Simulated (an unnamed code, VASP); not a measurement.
# ZnH2O2: VASP beside the unnamed code, part 2 of 2

One calculation is typed for both programs; each brings its own data sets. How far apart do they land? Of the first pair: The structure shown is the start of the unnamed-code relaxation below; VASP solves that cell, so the two are compared at the walk's first step.

VASP 6.6.1 and the unnamed code.

So far. Step 4 (Side by side): The forces differ by 98 meV/Å r.m.s., which is 8.5 % of the r.m.s. force of 1.163 eV/Å (both taken over all components). Where the cell holds vacuum, a pressure given here is an average over it and none of the material.

## (5) the unnamed code: relaxation, PBE

This run makes the geometry at which the two programs are then compared.

The structure compared here is the end of the unnamed-code relaxation.

This is the run of step 2 again, met here at its other cell.

## (6) VASP: single point, PBE, relaxed cell, pair 2

The same cell, functional, mesh and smearing now go to VASP, with its own data sets.

Input file INCAR:

```
SYSTEM = ZnH2O2
PREC = Accurate
ENCUT = 520
EDIFF = 1E-06
NELM = 120
ISMEAR = -1
SIGMA = 0.05
LREAL = .FALSE.
ALGO = Normal
GGA = PE
NBANDS = 19
LORBIT = 11
LWAVE = .FALSE.
LCHARG = .FALSE.
ISIF = 2
LDIPOL = .TRUE.
IDIPOL = 3
DIPOL = 0.5 0.5 0.318
LVHAR = .TRUE.
LASPH = .TRUE.
GGA_COMPAT = .FALSE.
EFERMI = MIDGAP
NELMDL = -8
KPAR = 2
```

Input file POSCAR:

```
ZnH2O2
1.0
    3.2357251687      0.0036848085      0.0000000000
   -1.6214465929      2.8006696680      0.0000000000
    0.0000000000      0.0000000000     31.5104147936
Zn O H
1 2 2
Direct
    0.0297058846      0.0361343681      0.3182155265
    0.6963791556      0.3694169686      0.2855763907
    0.3629975824      0.7027835869      0.3508537196
    0.6963539279      0.3692258123      0.2548843846
    0.3629460294      0.7028930141      0.3815459807
```

Input file KPOINTS:

```
Automatic mesh
0
Gamma
10 10 1
0 0 0
```

The projector-augmented-wave data sets are Zn, O and H (PBE family, release 64).

Command:

```console
$ mpirun -np 2 vasp_std
```

Output:

```text
[banner, memory and clock lines left out]
running    2 mpi-ranks, on    1 nodes
[...]
|                                                                             |
|           W    W    AA    RRRRR   N    N  II  N    N   GGGG   !!!           |
|           W    W   A  A   R    R  NN   N  II  NN   N  G    G  !!!           |
|           W    W  A    A  R    R  N N  N  II  N N  N  G       !!!           |
|           W WW W  AAAAAA  RRRRR   N  N N  II  N  N N  G  GGG   !            |
|           WW  WW  A    A  R   R   N   NN  II  N   NN  G    G                |
|           W    W  A    A  R    R  N    N  II  N    N   GGGG   !!!           |
|                                                                             |
|     Inconsistent Bravais lattice types found for crystalline and            |
|     reciprocal lattice:                                                     |
|                                                                             |
|        Crystalline: base centered orthorhombic                              |
[...]
|                                                                             |
|     Suggested SOLUTIONS:                                                    |
|      ) Refine the lattice parameters of your structure,                     |
|      ) and/or try changing SYMPREC.                                         |
|                                                                             |

 LDA part: xc-table for (Slater+PW92), standard interpolation
 POSCAR, INCAR and KPOINTS ok, starting setup
[...]
entering main loop
       N       E                     dE             d eps       ncg     rms          rms(c)
DAV:   1     0.212853379012E+03    0.21285E+03   -0.10043E+04  1984   0.104E+03
DAV:   2     0.859349190768E+01   -0.20426E+03   -0.19578E+03  2741   0.246E+02
DAV:   3    -0.261579234341E+02   -0.34751E+02   -0.34637E+02  2363   0.117E+02
DAV:   4    -0.270682249713E+02   -0.91030E+00   -0.90887E+00  2652   0.226E+01
[...]
DAV:  26    -0.233340234955E+02   -0.10491E-05   -0.46441E-08  2028   0.342E-03    0.329E-04
DAV:  27    -0.233340258233E+02   -0.23278E-05   -0.43636E-08  1737   0.164E-03    0.200E-04
DAV:  28    -0.233340266460E+02   -0.82274E-06   -0.10343E-08  1935   0.198E-03
   1 F= -.23334027E+02 E0= -.23334027E+02  d E =-.414998E-10
```

From OUTCAR (step 6):

```text
  Total        0.0581373      0.0574620      0.2637640      0.0018189     -0.0006886      0.0013318
  in kB        0.3259802      0.3221942      1.4789458      0.0101990     -0.0038608      0.0074672
  external PRESSURE =       0.7090401 kB  Pullay stress =       0.0000000 kB

 POSITION                                       TOTAL-FORCE (eV/Angst)
 -----------------------------------------------------------------------------------
      0.03753      0.10131     10.02710         0.000235     -0.000293      0.000506
      1.65430      1.03718      8.99863        -0.000045      0.000116      0.076779
      0.03503      1.96960     11.05555        -0.000013      0.000220     -0.076764
      1.65453      1.03665      8.03151        -0.000395      0.000189     -0.125349
      0.03469      1.96991     12.02267         0.000218     -0.000232      0.124828
 -----------------------------------------------------------------------------------
    total drift:                                0.000513      0.000295      0.000307

  FREE ENERGIE OF THE ION-ELECTRON SYSTEM (eV)
  ---------------------------------------------------
  free  energy   TOTEN  =       -23.3340266460 eV

  energy  without entropy=      -23.3340266460  energy(sigma->0) =      -23.33402665

[... 1 part as in an earlier step ...]

[... 2 further parts left out ...]
[key lines of the parts left out:]
E-fermi :  -2.2145
```

## (7) Comparison

Both answers:

```
              quantity  unnamed  VASP  difference
gap on the k mesh (eV)   2.364  2.326      +0.038
```

Forces (eV/Å; atoms numbered as in POSCAR):

```
atom       unnamed x, y, z          VASP x, y, z
 Zn1   0.000, 0.000, 0.000   0.000, 0.000, 0.001
  O2   0.000, 0.000, 0.000   0.000, 0.000, 0.077
  O3   0.000, 0.000, 0.001  0.000, 0.000, -0.077
  H4   0.000, 0.000, 0.000  0.000, 0.000, -0.125
  H5  0.000, 0.000, -0.001   0.000, 0.000, 0.125
```

The forces differ by 54 meV/Å r.m.s., where the r.m.s. force is 0.000 eV/Å in the unnamed code and 0.054 eV/Å in VASP: the atoms lie near their places of rest in the unnamed code, so a percentage would say little (all taken over all components). A gap on the mesh is an upper bound, since the band edges may lie between its points. Where the cell holds vacuum, a pressure given here is an average over it and none of the material.

## (8) What came out

```json
{
  "r.m.s. force difference (single point, PBE, start cell, pair 1)": "8.5 % of the r.m.s. force",
  "r.m.s. force difference (single point, PBE, relaxed cell, pair 2)": "54 meV/Å"
}
```

The r.m.s. force difference is 54 meV/Å (single point, PBE, relaxed cell, pair 2), beyond the 12 meV/Å picked in this series as the mark of a large difference. What causes the difference of the single point, PBE, start cell, pair 1 pair stays open here. What causes the difference of the single point, PBE, relaxed cell, pair 2 pair stays open here. How closely two codes agree says nothing of how well the functional describes the real material.

[Lines on the potential files, build, host, timing and source positions are cut from VASP's logs without a mark.]

[Logs are printed without paths, hosts, clocks, repeated set-up lines and the standing remarks that a program may print on its own settings, such as how far it seeks lower states.]

[Hosts, paths, dates, database ids (printed as entryN), source tags and the programs' standing remarks are cut or masked in the printed files.]

[VASP runs that did not converge can be left out without a line of their own.]
